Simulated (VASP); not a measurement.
# HfW2 (Fd-3m) in VASP: notebook

Runs on HfW2. Level: r2SCAN. Tasks: single point.

Program: VASP 6.6.1. These are calculated values, not measurements. Logs are shortened: lines on timing, memory, paths and dates and some standing lists are left out, and cuts for length are marked.

## Step 1: The cell of the first run

Symmetry: Fd-3m, No. 227, cubic system. The conventional cell has a = 7.638 Å, b = 7.638 Å, c = 7.638 Å, α = 90.00°, β = 90.00°, γ = 90.00°. Within 3.6 Å of W (site symmetry -3m) lie 6 W at 2.70 Å and 6 Hf at 3.17 Å. Hf (site symmetry -43m) has 12 W at 3.17 Å and 4 Hf at 3.31 Å within 4.2 Å.

## Step 2: Single point, r2SCAN

POSCAR

```
HfW2
1.0
    0.0000000000      3.8189460000      3.8189460000
    3.8189460000      0.0000000000      3.8189460000
    3.8189460000      3.8189460000      0.0000000000
W Hf
4 2
Direct
    0.6250000000      0.6250000000      0.6250000000
    0.1250000000      0.6250000000      0.6250000000
    0.6250000000      0.6250000000      0.1250000000
    0.6250000000      0.1250000000      0.6250000000
    0.0000000000      0.0000000000      0.0000000000
    0.2500000000      0.2500000000      0.2500000000
```

INCAR.step1

```
PREC = Accurate
ENCUT = 520
ISMEAR = 1
SIGMA = 0.0287
LREAL = False
LASPH = True
NELM = 60
NBANDS = 47
GGA = PE
ALGO = Normal
EDIFF = 1E-4
LWAVE = True
LCHARG = False
```

INCAR.step2

```
PREC = Accurate
ENCUT = 520
EDIFF = 1E-7
ISMEAR = 1
SIGMA = 0.0287
LREAL = False
LASPH = True
NELM = 60
ALGO = Normal
ISIF = 2
LWAVE = False
LCHARG = False
METAGGA = R2SCAN
LMIXTAU = True
NBANDS = 47
ISTART = 1
```

KPOINTS

```
Automatic mesh
0
Gamma
  4 4 4
```

Potentials or basis: VASP PAW PBE potentials, release 64 (W_sv, Hf_pv).

Launch:

```
cat potpaw_PBE.64/W_sv/POTCAR potpaw_PBE.64/Hf_pv/POTCAR > POTCAR
cp INCAR.step1 INCAR
mpirun -np 1 vasp_std > vasp.out
cp INCAR.step2 INCAR
mpirun -np 1 vasp_std > vasp.out
```

OUTCAR:

```text
PREC = Accurate
   ENCUT = 520
   EDIFF = 1E-7
   ISMEAR = 1
   LREAL = False
   LASPH = True
   NELM = 60
   ISIF = 2
   METAGGA = R2SCAN
   ISTART = 1

 ion  position               nearest neighbor table
   1  0.625  0.625  0.625-   2 2.70   3 2.70   4 2.70   3 2.70   4 2.70   2 2.70   6 3.17   5 3.17
                             6 3.17   5 3.17   6 3.17   5 3.17
   2  0.125  0.625  0.625-   1 2.70   3 2.70   4 2.70   1 2.70   3 2.70   4 2.70   5 3.17   6 3.17
                             5 3.17   5 3.17   6 3.17   6 3.17
   3  0.625  0.625  0.125-   1 2.70   1 2.70   2 2.70   4 2.70   4 2.70   2 2.70   6 3.17   5 3.17
                             6 3.17   5 3.17   6 3.17   5 3.17
   4  0.625  0.125  0.625-   1 2.70   3 2.70   1 2.70   2 2.70   3 2.70   2 2.70   5 3.17   6 3.17
                             5 3.17   6 3.17   6 3.17   5 3.17
   5  0.000  0.000  0.000-   1 3.17   3 3.17   4 3.17   1 3.17   2 3.17   3 3.17   1 3.17   2 3.17
                             4 3.17   2 3.17   3 3.17   4 3.17   6 3.31   6 3.31   6 3.31   6 3.31
   6  0.250  0.250  0.250-   2 3.17   3 3.17   4 3.17   1 3.17   2 3.17   4 3.17   1 3.17   2 3.17
                             3 3.17   1 3.17   3 3.17   4 3.17   5 3.31   5 3.31   5 3.31   5 3.31

  LATTYP: Found a face centered cubic cell.
 ALAT       =     7.6378920000

  Lattice vectors:

 A1 = (   0.0000000000,   3.8189460000,   3.8189460000)
 A2 = (   3.8189460000,   0.0000000000,   3.8189460000)
 A3 = (   3.8189460000,   3.8189460000,   0.0000000000)

Analysis of symmetry for initial positions (statically):
=====================================================================
 Subroutine PRICEL returns:
 Original cell was already a primitive cell.

 Routine SETGRP: Setting up the symmetry group for a
 face centered cubic supercell.

 Subroutine GETGRP returns: Found 48 space group operations
 (whereof 24 operations were pure point group operations)
 out of a pool of 48 trial point group operations.

The static configuration has the point symmetry T_d .
 The point group associated with its full space group is O_h .

Analysis of symmetry for dynamics (positions and initial velocities):
=====================================================================
 Subroutine PRICEL returns:
 Original cell was already a primitive cell.

 Routine SETGRP: Setting up the symmetry group for a
 face centered cubic supercell.

 Subroutine GETGRP returns: Found 48 space group operations
 (whereof 24 operations were pure point group operations)
 out of a pool of 48 trial point group operations.

The dynamic configuration has the point symmetry T_d .
 The point group associated with its full space group is O_h .

 Subroutine INISYM returns: Found 48 space group operations
 (whereof 24 operations are pure point group operations),
 and found     1 'primitive' translations

----------------------------------------------------------------------------------------

                                     Primitive cell

  volume of cell :     111.3937

  direct lattice vectors                    reciprocal lattice vectors
     0.000000000  3.818946000  3.818946000    -0.130926177  0.130926177  0.130926177
     3.818946000  0.000000000  3.818946000     0.130926177 -0.130926177  0.130926177
     3.818946000  3.818946000  0.000000000     0.130926177  0.130926177 -0.130926177

  length of vectors
     5.400805227  5.400805227  5.400805227     0.226770791  0.226770791  0.226770791

  position of ions in fractional coordinates (direct lattice)
     0.625000000  0.625000000  0.625000000
     0.125000000  0.625000000  0.625000000
     0.625000000  0.625000000  0.125000000
     0.625000000  0.125000000  0.625000000
     0.000000000  0.000000000  0.000000000
     0.250000000  0.250000000  0.250000000

  ion indices of the primitive-cell ions
   primitive index   ion index
                 1           1
                 2           2
                 3           3
                 4           4
                 5           5
                 6           6

----------------------------------------------------------------------------------------

 KPOINTS: Automatic mesh

Automatic generation of k-mesh.
 Grid dimensions read from file:
 generate k-points for:    4    4    4

 Generating k-lattice:

  Cartesian coordinates                     Fractional coordinates (reciprocal lattice)
    -0.032731544  0.032731544  0.032731544     0.250000000  0.000000000  0.000000000
     0.032731544 -0.032731544  0.032731544     0.000000000  0.250000000  0.000000000
     0.032731544  0.032731544 -0.032731544     0.000000000  0.000000000  0.250000000

  Length of vectors
     0.056692698  0.056692698  0.056692698

  Shift w.r.t. Gamma in fractional coordinates (k-lattice)
     0.000000000  0.000000000  0.000000000

 Subroutine IBZKPT returns following result:
 ===========================================

 Found      8 irreducible k-points:

 Following reciprocal coordinates:
            Coordinates               Weight
  0.000000  0.000000  0.000000      1.000000
  0.250000  0.000000  0.000000      8.000000
  0.500000  0.000000  0.000000      4.000000
  0.250000  0.250000  0.000000      6.000000
  0.500000  0.250000  0.000000     24.000000
 -0.250000  0.250000  0.000000     12.000000
  0.500000  0.500000  0.000000      3.000000
 -0.250000  0.500000  0.250000      6.000000
   k-points           NKPTS =      8   k-points in BZ     NKDIM =      8   number of bands    NBANDS=     47
   number of dos      NEDOS =    301   number of ions     NIONS =      6
   total plane-waves  NPLWV =  64000
   dimension x,y,z NGX =    40 NGY =   40 NGZ =   40
   dimension x,y,z NGXF=    80 NGYF=   80 NGZF=   80
   ions per type =               4   2
   NGX,Y,Z   is equivalent  to a cutoff of  12.31, 12.31, 12.31 a.u.
   NGXF,Y,Z  is equivalent  to a cutoff of  24.63, 24.63, 24.63 a.u.
 SYSTEM =  unknown system
   PREC   = accura    normal or accurate (medium, high low for compatibility)
   ISTART =      1    job   : 0-new  1-cont  2-samecut
   ICHARG =      0    charge: 1-file 2-atom 10-const
   ISPIN  =      1    spin polarized calculation?
   LNONCOLLINEAR =      F non collinear calculations
   LSORBIT =      F    spin-orbit coupling
   LASPH  =      T    aspherical Exc in radial PAW
   ENCUT  =  520.0 eV  38.22 Ry    6.18 a.u.  10.04 10.04 10.04*2*pi/ulx,y,z
   NELM   =     60;   NELMIN=  2; NELMDL=  0     # of ELM steps
   EDIFF  = 0.1E-06   stopping-criterion for ELM
   LREAL  =      F    real-space projection
   EDIFFG = 0.1E-05   stopping-criterion for IOM
   NSW    =      0    number of steps for IOM
   IBRION =     -1    ionic relax: 0-MD 1-quasi-New 2-CG
   NFREE  =      0    steps in history (QN), initial steepest desc. (CG)
   ISIF   =      2    stress and relaxation
   ISYM   =      2    0-nonsym 1-usesym 2-fastsym
   POTIM  = 0.5000    time-step for ionic-motion
   TEBEG  =    0.0;   TEEND  =   0.0 temperature during run
   PSTRESS=    0.0 pullay stress
   NELECT =      76.0000    total number of electrons
   NUPDOWN=      -1.0000    fix difference up-down
   EMIN   =  10.00;   EMAX   =-10.00  energy-range for DOS
   EFERMI =   0.00;   METHOD = LEGACY
   ISMEAR =     1;   SIGMA  =   0.03  broadening in eV -4-tet -1-fermi 0-gaus
   EFERMI_NEDOS =   21; number of points for ismear=-14 and -15
   IALGO  =     38    algorithm
   IMIX   =      4    mixing-type and parameters
     AMIX     =   0.40;   BMIX     =  1.00
     AMIX_MAG =   1.60;   BMIX_MAG =  1.00
  volume/ion in A,a.u.               =      18.57       125.29
  Fermi-wavevector in a.u.,A,eV,Ry     =   1.441205  2.723483 28.260289  2.077073
  Thomas-Fermi vector in A             =   2.559864
   LORBIT       =      0    0 simple, 1 ext, 2 COOP (PROOUT), +10 PAW based schemes
   METAGGA = R2SCAN    functional components
   LHFCALC =     F    Hartree Fock is set to
   AEXX    =    0.0000 exact exchange contribution
   IVDW    =     0    specifies the selected vdW correction
   LEPSILON=     F    determine dielectric tensor
   LRPA    =     F    only Hartree local field effects (RPA)
 non-spin polarized calculation
 Methfessel and Paxton  Order N= 1 SIGMA  =   0.03
  energy-cutoff  :      520.00
  volume of cell :      111.39
 maximum number of plane-waves:      3028
   NGX = 21   NGY = 21   NGZ = 21

 number of electron      76.0000005 magnetization

 Free energy of the ion-electron system (eV)
  ---------------------------------------------------
  ext. energy  EPLUGINS =         0.00000000
  ---------------------------------------------------
  free energy    TOTEN  =      -296.84000750 eV

  energy without entropy =     -296.84031950  energy(sigma->0) =     -296.84011150

 E-fermi :   7.6112     XC(G=0): -13.6259

 val. band max:        7.5870081332   @ k =  -0.2500   0.5000   0.2500
 cond. band min:       7.7278136377   @ k =   0.0000   0.0000   0.0000
 fundamental gap:      0.1408055044
 Fermi energy:         7.6111693373

 k-point     1 :       0.0000    0.0000    0.0000
  band No.  band energies     occupation
      1     -67.7502      2.00000
      2     -67.5912      2.00000
      3     -67.5912      2.00000
      4     -67.5912      2.00000
      5     -32.3668      2.00000
      6     -31.6498      2.00000
[... 39 lines left out ...]
     46      10.3895      0.00000
     47      11.9818      0.00000

 k-point     2 :       0.2500    0.0000    0.0000
  band No.  band energies     occupation
      1     -67.7337      2.00000
      2     -67.6080      2.00000
      3     -67.5912      2.00000
      4     -67.5912      2.00000
      5     -32.2306      2.00000
      6     -31.5964      2.00000
[... 39 lines left out ...]
     46      10.5260      0.00000
     47      11.7738      0.00000

 k-point     3 :       0.5000    0.0000    0.0000
  band No.  band energies     occupation
      1     -67.7108      2.00000
      2     -67.6313      2.00000
      3     -67.5912      2.00000
      4     -67.5912      2.00000
      5     -32.0808      2.00000
      6     -31.5493      2.00000
[... 239 lines left out ...]
     46      10.2555      0.00000
     47      11.7568      0.00000

 k-point     8 :      -0.2500    0.5000    0.2500
  band No.  band energies     occupation
      1     -67.6711      2.00000
      2     -67.6711      2.00000
      3     -67.5912      2.00000
      4     -67.5912      2.00000
      5     -31.7443      2.00000
      6     -31.7443      2.00000
[... 39 lines left out ...]
     46      10.9444      0.00000
     47      11.4741      0.00000

------------------------ aborting loop because EDIFF is reached ----------------------------------------

  FORCE on cell =-STRESS in cart. coord.  units (eV):
  Direction    XX          YY          ZZ          XY          YZ          ZX
  --------------------------------------------------------------------------------------
  -------------------------------------------------------------------------------------
  Total       -3.5335680     -3.5335680     -3.5335680      0.0000000      0.0000000      0.0000000
  in kB      -50.8233730    -50.8233730    -50.8233730      0.0000000      0.0000000      0.0000000
  external PRESSURE =     -50.8233730 kB  Pullay stress =       0.0000000 kB

 VOLUME and BASIS-vectors are now :
 -----------------------------------------------------------------------------
  energy-cutoff  :      520.00
  volume of cell :      111.39
      direct lattice vectors                 reciprocal lattice vectors
     0.000000000  3.818946000  3.818946000    -0.130926177  0.130926177  0.130926177
     3.818946000  0.000000000  3.818946000     0.130926177 -0.130926177  0.130926177
     3.818946000  3.818946000  0.000000000     0.130926177  0.130926177 -0.130926177

 POSITION                                       TOTAL-FORCE (eV/Angst)
 -----------------------------------------------------------------------------------
      4.77368      4.77368      4.77368        -0.000000     -0.000000      0.000000
      4.77368      2.86421      2.86421        -0.000000     -0.000000      0.000000
      2.86421      2.86421      4.77368        -0.000000     -0.000000      0.000000
      2.86421      4.77368      2.86421        -0.000000     -0.000000      0.000000
      0.00000      0.00000      0.00000         0.000000     -0.000000     -0.000000
      1.90947      1.90947      1.90947        -0.000000      0.000000      0.000000
 -----------------------------------------------------------------------------------
    total drift:                                0.000000      0.000000      0.000000

  FREE ENERGIE OF THE ION-ELECTRON SYSTEM (eV)
  ---------------------------------------------------
  free  energy   TOTEN  =      -296.8400075041 eV

  energy  without entropy=     -296.8403195049  energy(sigma->0) =     -296.84011150
```

Wall time 90 s (1 thread of Intel Xeon 6975P-C (Granite Rapids), shared host); peak memory 0.27 GiB.

What came out:

* Free energy: -296.8400 eV
* Pressure: -5.1 GPa
* Band gap on the k mesh: zero (bands 38 and 39 overlap by 1.82 eV)

Levels at points of the mesh, in eV from the Fermi level:
```csv
k point,band 34,band 35,band 36,band 37,band 38,band 39,band 40,band 41,band 42,band 43
"(0.00, 0.00, 0.00)",-0.42,0.12,0.12,0.12,1.55,1.55,1.55,2.19,2.19,2.46
"(0.50, 0.00, 0.00)",-1.20,-1.20,-1.12,-1.03,-1.03,1.78,1.78,2.07,2.13,2.13
"(0.50, 0.50, 0.00)",-1.36,-1.18,-1.18,-1.13,-1.13,-0.26,-0.26,2.01,2.01,2.63
```

Caveat: the PAW data sets were made with another functional, which shifts forces and pressure a little; spin-orbit coupling is left out, which moves the levels of the heavy elements.

(Continued in part 2 of 2.)
